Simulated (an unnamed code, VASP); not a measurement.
# CsAu: VASP beside the unnamed code

One calculation is typed for both programs; each brings its own data sets. How far apart do they land? The structure shown is the end of the unnamed-code relaxation below.

Main program and level: unnamed code; plane waves, with VASP 6.6.1 beside it; HSE06.

## 1. The structure

Symmetry: Pm-3m, No. 221, cubic system. Conventional cell: a = 4.387 Å, b = 4.387 Å, c = 4.387 Å, α = 90.00°, β = 90.00°, γ = 90.00°. Cs has 8 Au at 3.80 Å nearest. Au has 8 Cs at 3.80 Å nearest. Farther neighbours are not listed.

As a file:

```cif
data_structure
_symmetry_space_group_name_H-M 'Pm-3m'
_symmetry_Int_Tables_number 221
_cell_length_a 4.3873
_cell_length_b 4.3873
_cell_length_c 4.3873
_cell_angle_alpha 90.000
_cell_angle_beta 90.000
_cell_angle_gamma 90.000
_cell_volume 84.45
loop_
_atom_site_label
_atom_site_type_symbol
_atom_site_symmetry_multiplicity
_atom_site_Wyckoff_symbol
_atom_site_fract_x
_atom_site_fract_y
_atom_site_fract_z
_atom_site_occupancy
Cs1 Cs 1 b 0.50000 0.50000 0.50000 1
Au1 Au 1 a 0.00000 0.00000 0.00000 1
```

## 2. The unnamed code: relaxation, HSE06

The unnamed code runs on its default PAW (the set named soft_2) files.

This run makes the geometry at which the two programs are then compared.

Contents of input.yaml:

```yaml
crystal:
  lattice:
    - [4.258, 0.0, 0.0]
    - [0.0, 4.258, 0.0]
    - [0.0, 0.0, 4.258]
  atoms:
    - { symbol: Cs, position: [0.5, 0.5, 0.5] }
    - { symbol: Au, position: [0.0, 0.0, 0.0] }
kpoints:
  mp_grid: { grid: [4, 4, 4] }
hamiltonian:
  xc: hse06
scf:
  occupations: { method: gaussian, width: 0.02 }
output:
  forces: true
  stress: true
  eigenvalues: true
  write_density: true
  write_potential: true
  elf: true
  volumetric_format: npy
relax:
  adjacent_minimum: "off"
  f_tol: 0.005
  max_steps: 15
  cell: { stress_tol: 0.03 }
```

The run is started by

```
$ dft run input.yaml --threads 4 --pin off --max-ram 8192MiB --backend cpu --events-out ev --progress --plain --runs-dir out
```

Numbers of over 12 decimals in the logs are rounded to 6 here.

Log:

```text
Engine: dft, x86_64-unknown-linux-gnu
Pseudopotentials: kind: paw
Pseudopotential: Cs, paw, valence charge 9, recommended cutoff 420 eV (normal), Cs.paw
Pseudopotential: Au, paw, valence charge 19, recommended cutoff 420 eV (normal), Au.paw
Functional definition: HSE06
  parameter a = 0.25
  parameter omega = 0.11/bohr
  exchange = pbe_x - a*pbe_x_sr(omega) + a*exact_x_sr(omega)
  correlation = pbe_c
Crystal: 2 atoms, lattice volume = 77.200 Å³
Basis set: ecut = 420 eV, 1503 PW (Γ), exchange–correlation on 60×60×60 points (8 copies of the dense FFT grid, shifted against one another)
Bands: 18, of which v1, the nominal top of the filled ones, is band 14 counted from 1 (13 counted from 0)
Symmetry: 48 space group operations
Space group: Pm-3m (ITA 221), of the structure as read, at distance tolerance 4.3e-5 Å
k-points: 10 of 64
Non-local potential: Cs, projectors of the file, l = 0: 3, l = 1: 2, l = 2: 2, l = 3: 2
Non-local potential: Au, projectors of the file, l = 0: 3, l = 1: 2, l = 2: 2, l = 3: 1
PAW form: soft (Blöchl's): semilocal exchange-correlation on the pseudo side does not see the compensation charge
PAW frozen core: Cs, regenerated for the run's functional, and the local potential with it (the file was generated under x = pbe(κ = 0.804, μ = 0.219515), c = pbe(β = 0.066725))
PAW frozen core: Au, regenerated for the run's functional, and the local potential with it (the file was generated under x = pbe(κ = 0.804, μ = 0.219515), c = pbe(β = 0.066725))
PAW one-centre angular grid: Cs, 194 points (default); XC on 96 Gauss nodes
PAW one-centre angular grid: Au, 590 points (default); XC on 64 Gauss nodes
Initial density: superposition of atomic densities (neutral atoms: chi_scale 0, normalization atom), corrected by the library's trained network
Initial wavefunctions: pseudopotential atomic-orbital guess
Functional: x = pbe(κ = 0.804, μ = 0.219515), c = pbe(β = 0.066725), warm-up for x = pbe(κ = 0.804, μ = 0.219515) + 0.25 (exact − pbe) at short range (hse, ω = 0.207870 Å⁻¹), c = pbe(β = 0.066725); HSE06 as pw.x's `hse` composes it (authors' and Libxc's form: `xc: wpbeh`)
SCF iter   1: F=—  HF=-18820.705086 eV  |F-HF|=—  |Δ(HF+E_count)|=         —  Δρ=2.04e-3  dr2=2.57e-3  ethr=1.77e-3  ⟨swp⟩=10.5  Hψ=847  notcnv=0
preconditioner: auto → none  [insulator: Δε(μ)=0.973 eV  Ē_g=8.204 eV  σ=0.020 eV  W_gap=1.00  n_scr=18 (ndim 8)  ℏωp=17.9 eV  f_vac=0.000  D(μ)=0.00/eV (n_scr^D=0)]
SCF iter   2: F=—  HF=-18820.706221 eV  |F-HF|=—  |Δ(HF+E_count)|=   1.14e-3  Δρ=8.57e-4  dr2=9.10e-4  ethr=9.20e-6  ⟨swp⟩=5.6  Hψ=646  notcnv=0  defer=4
iter 3 solved again at ethr=8.70e-8 eV; its pass at ethr=3.25e-6 eV (dr2=2.44e-5 eV) is discarded
SCF iter   3: F=-18820.706116 eV  HF=-18820.706047 eV  |F-HF|=6.90e-5  |Δ(HF+E_count)|=   1.74e-4  Δρ=2.95e-4  dr2=2.50e-5  ethr=8.70e-8  ⟨swp⟩=3.5  Hψ=771  notcnv=0  defer=1
SCF 1 stopped early in 3 iterations: F = -18820.706116 eV  dr2 = 2.50e-5
  greatest PAW one-centre occupation: 1.000 electrons in one spin orbital (limit 2), on the Au atom at site 1 (counted from 0), in its partial waves of l = 0
Initial density: handed on by an earlier stage of this run
Initial wavefunctions: those handed on with the density
Functional: x = pbe(κ = 0.804, μ = 0.219515) + 0.25 (exact − pbe) at short range (hse, ω = 0.207870 Å⁻¹), c = pbe(β = 0.066725); HSE06 as pw.x's `hse` composes it (authors' and Libxc's form: `xc: wpbeh`)
Exchange kernel: α = 0.2500, screened, ω = 0.2079 Å⁻¹, Wigner–Seitz truncation, v(0) = 1039.5392 eV·Å³, q-mesh 4×4×4, nearest image of the exchange supercell L = 17.03 Å, pair-density grid 20×20×20, without the augmentation charges, whose exchange is taken in its separable form by FFT convolution over the k-point mesh (sized by the pseudopotential files, 30×30×30 at the most), smooth part of the exact exchange by density-matrix convolution
Frozen-core exchange: fock
SCF iter   1: F=—  HF=-18828.470869 eV  |F-HF|=—  |Δ(HF+E_count)|=         —  Δρ=8.26e-3  dr2=8.81e-2  ethr=8.91e-7  ⟨swp⟩=7.1  Hψ=912  notcnv=0
preconditioner: auto → none  [insulator: Δε(μ)=1.308 eV  Ē_g=9.763 eV  σ=0.020 eV  W_gap=1.00  n_scr=18 (ndim 8)  ℏωp=17.9 eV  f_vac=0.000  D(μ)=0.00/eV (n_scr^D=0)]
SCF iter   2: F=—  HF=-18828.449688 eV  |F-HF|=—  |Δ(HF+E_count)|=   2.12e-2  Δρ=4.58e-3  dr2=1.65e-2  ethr=8.91e-7  ⟨swp⟩=5.9  Hψ=725  notcnv=0
SCF iter   3: F=—  HF=-18828.448982 eV  |F-HF|=—  |Δ(HF+E_count)|=   7.07e-4  Δρ=1.43e-3  dr2=6.96e-4  ethr=8.91e-7  ⟨swp⟩=5.4  Hψ=630  notcnv=0
SCF iter   4: F=—  HF=-18828.448889 eV  |F-HF|=—  |Δ(HF+E_count)|=   9.28e-5  Δρ=7.49e-4  dr2=1.87e-4  ethr=8.91e-7  ⟨swp⟩=3.0  Hψ=384  notcnv=0
SCF iter   5: F=—  HF=-18828.449682 eV  |F-HF|=—  |Δ(HF+E_count)|=   7.93e-4  Δρ=4.42e-4  dr2=2.09e-4  ethr=4.33e-7  ⟨swp⟩=4.0  Hψ=463  notcnv=0
[...]
hybrid outer 2: dexx = +3.152e-7 eV, tail = 1.39e-8 eV, Δε = 2.22e-3 eV (about 5.75e-5 eV left of the loop's levels)
[...]
Frozen-core exchange: fock
[...]
preconditioner: auto → none  [insulator: Δε(μ)=1.749 eV  Ē_g=10.091 eV  σ=0.020 eV  W_gap=1.00  n_scr=18 (ndim 8)  ℏωp=17.1 eV  f_vac=0.010  D(μ)=0.00/eV (n_scr^D=0)]
[...]
SCF iter   3: F=—  HF=-18828.473055 eV  |F-HF|=—  |Δ(HF+E_count)|=   2.94e-4  Δρ=1.21e-5  dr2=6.28e-9  ethr=1.76e-11  ⟨swp⟩=4.5  Hψ=961  notcnv=0  defer=4
SCF iter   4: F=—  HF=-18828.473058 eV  |F-HF|=—  |Δ(HF+E_count)|=   2.24e-6  Δρ=6.09e-6  dr2=2.52e-8  ethr=1.76e-11  ⟨swp⟩=5.0  Hψ=682  notcnv=0  defer=40
SCF iter   5: F=—  HF=-18828.473058 eV  |F-HF|=—  |Δ(HF+E_count)|=   4.23e-8  Δρ=5.57e-6  dr2=3.30e-8  ethr=1.76e-11  ⟨swp⟩=6.8  Hψ=684  notcnv=0  defer=12
SCF iter   6: F=—  HF=-18828.473058 eV  |F-HF|=—  |Δ(HF+E_count)|=   2.90e-8  Δρ=1.33e-6  dr2=1.69e-9  ethr=1.76e-11  ⟨swp⟩=4.2  Hψ=487  notcnv=0  defer=1
SCF iter   7: F=-18828.473018 eV  HF=-18828.473058 eV  |F-HF|=3.98e-5  |Δ(HF+E_count)|=   4.67e-9  Δρ=1.58e-7  dr2=2.02e-11  ethr=6.04e-12  ⟨swp⟩=3.0  Hψ=381  notcnv=0
SCF 16 stopped early in 7 iterations: F = -18828.473018 eV  dr2 = 2.02e-11
hybrid outer 1: dexx = +3.051e-6 eV, tail = 3.05e-6 eV
Exchange kernel: α = 0.2500, screened, ω = 0.2079 Å⁻¹, Wigner–Seitz truncation, v(0) = 1041.2044 eV·Å³, q-mesh 4×4×4, nearest image of the exchange supercell L = 17.55 Å, pair-density grid 20×20×20, without the augmentation charges, whose exchange is taken in its separable form by FFT convolution over the k-point mesh (sized by the pseudopotential files, 30×30×30 at the most), smooth part of the exact exchange by density-matrix convolution
Frozen-core exchange: fock
SCF iter   1: F=—  HF=-18828.473021 eV  |F-HF|=—  |Δ(HF+E_count)|=         —  Δρ=4.47e-6  dr2=1.54e-8  ethr=1.43e-9  ⟨swp⟩=10.7  Hψ=774  notcnv=0
preconditioner: auto → none  [insulator: Δε(μ)=1.297 eV  Ē_g=9.419 eV  σ=0.020 eV  W_gap=1.00  n_scr=18 (ndim 8)  ℏωp=17.1 eV  f_vac=0.009  D(μ)=0.00/eV (n_scr^D=0)]
SCF iter   2: F=—  HF=-18828.473021 eV  |F-HF|=—  |Δ(HF+E_count)|=   3.39e-8  Δρ=1.60e-6  dr2=2.89e-10  ethr=5.49e-11  ⟨swp⟩=3.0  Hψ=380  notcnv=0
SCF iter   3: F=—  HF=-18828.473021 eV  |F-HF|=—  |Δ(HF+E_count)|=   3.18e-8  Δρ=1.38e-7  dr2=5.54e-11  ethr=1.00e-12  ⟨swp⟩=3.8  Hψ=423  notcnv=0
SCF iter   4: F=—  HF=-18828.473021 eV  |F-HF|=—  |Δ(HF+E_count)|=  7.35e-10  Δρ=2.36e-7  dr2=4.53e-11  ethr=1.00e-12  ⟨swp⟩=3.2  Hψ=387  notcnv=0
SCF iter   5: F=-18828.473021 eV  HF=-18828.473021 eV  |F-HF|=3.64e-12  |Δ(HF+E_count)|=  1.46e-11  Δρ=3.15e-8  dr2=1.44e-12  ethr=1.00e-12  ⟨swp⟩=2.8  Hψ=337  notcnv=0
SCF 17 converged in 5 iterations: F = -18828.473021 eV  dr2 = 1.44e-12
  Residual-converged pass: ⟨swp⟩=4.5  Hψ=585  notcnv=0  max |occ|·‖R‖ = 9.2e-9 eV (tolerance 1.0e-8 eV)  dr2=8.99e-13  dr2_onsite=1.42e-14  max |Δocc| = 0.0e0
hybrid outer 2: dexx = +1.560e-9 eV, tail = 5.30e-11 eV, Δε = 1.37e-4 eV (about 2.13e-6 eV left of the loop's levels)
relax step   5: F+E_penalty+E_count = -18828.47302062 eV  Δ(F+E_penalty+E_count) = -1.115e-3 eV  max|allowed force component| = 1.808e-31 eV/Å  Δτ_max = 0.0000 Å  P = -0.001 GPa  Ω = 84.449 Å³  stress off target by 8.34e-4 GPa  SCF on the basis re-selected at this cell (its energy is not comparable with the rows above)  (12 SCF iters)
basis re-selected at this cell: Δ(F+E_penalty+E_count) = -1.115e-3 eV, ΔP = -0.012 GPa vs the last step (what re-selecting the basis moved, of the pressure what is left beyond the Pulay correction that the steps carried, after the strain that the cell walked since its last selection, with what the two solves' SCF thresholds leave and, on support functions, any second-order correction that the steps lacked; it is no m [...]
hybrid SCF converged: 2 outer / 12 inner (+0 warm-up), last move |dexx| = 1.56e-9 eV, tail = 5.30e-11 eV
Stability not checked: this state was not tested for a lower state beside it, because the functional holds exact exchange (a hybrid, or Hartree-Fock), whose exchange loop this test does not read (fock_operator; see scf.lower_state_search)
Free energy (F): -18828.473021 eV
Frozen-core exchange: fock
Harris-Foulkes:  -18828.473021 eV  (|F-HF|=3.64e-12)
Internal energy: -18828.473021 eV  (E = F + TS)
E sigma→0 (E₀):  -18828.473021 eV
Fermi energy:    6.730907 eV
--- Per-component energies (eV) ---
  E_band       = -531.506587
  E_kinetic    = 751.726769
  E_local      = -3440.818227  (includes V_loc(G=0)·N_el)
  E_nonlocal   = 105.550003
  E_hartree    = 1449.866154
  E_xc         = -321.740120
  E_vxc        = -319.189106  (∫ρ·V_xc dr)
  E_exx        = -86.814598  (= α·E_x^exact, valence–valence)
  E_paw        = -14776.074749  (= ΣΔE_a)
  E_vpaw       = -354.880549  (= ΣTr[D̂ρ^β])
  E_aug_tail   = 0.001422  (compensation charges beyond the density's cutoff)
  E_ewald      = -2508.106829
  E_core_change = -2.062843  (= ΣΔE_core)
  E_smearing   = -0.000000  (= −TS)
  E_closure    = -0.000001  (closes the sum)
  Σ components = -18828.473021   (vs F -18828.473021, Δ=0.00e0)
--- Forces (eV/Å), atoms counted from 1 ---
  atom   1  Cs    -0.00000000     0.00000000    -0.00000000
  atom   2  Au    -0.00000000    -0.00000000    -0.00000000
  max |Σ_I F_I| component: 4.27e-31 eV/Å
--- Stress (GPa, compression-positive) ---
       -0.000834      -0.000000       0.000000
       -0.000000      -0.000834       0.000000
        0.000000       0.000000      -0.000834
  P = ⅓ Tr σ = -0.0008 GPa (-0.008 kbar)
--- Band table (eV; the first three rows and the last of 10) ---
  k-point 0: bands = [... 10 lower, 2.9125, 3.1162, 3.1162, 3.1162, 10.5114, 10.5114, 12.8807, 12.8807]
  k-point 1: bands = [... 10 lower, 3.1160, 3.1160, 3.1281, 3.6904, 9.3440, 10.5434, 11.7107, 11.7107]
  k-point 2: bands = [... 10 lower, 3.1179, 3.1179, 3.1400, 4.9213, 7.3796, 10.5798, 11.0144, 11.0144]
  k-point 9: bands = [... 10 lower, 3.1032, 3.3186, 3.3186, 6.0826, 8.1290, 8.1290, 8.1290, 15.1018]
--- Relaxed structure (4 steps of the walk, 4 accepted, 1 SCFs on fresh bases) ---
  F+E_penalty+E_count = -18828.47302062 eV   max|allowed force component| = 1.808e-31 eV/Å   (the final SCF, on the basis selected at the relaxed cell)
  cell:  # Å, volume = 84.4488 Å³
    - [4.387306, 0, 0]
    - [0, 4.387306, 0]
    - [0, 0, 4.387306]
  atoms:
    - { symbol: Cs, position: [0.5, 0.5, 0.5] }
    - { symbol: Au, position: [0, 0, 0] }
```

Wall time 61 s (4 threads of Intel Xeon at 2.70GHz, shared host); peak memory 1.4 GiB.

(Continued in part 2 of 2.)

[Lines on the potential files, build, host, timing and source positions are cut from VASP's logs without a mark.]

[Logs are printed without paths, hosts, clocks, repeated set-up lines and the standing remarks that a program may print on its own settings, such as how far it seeks lower states.]

[Hosts, paths, dates, database ids (printed as entryN), source tags and the programs' standing remarks are cut or masked in the printed files.]

[VASP runs that did not converge can be left out without a line of their own.]
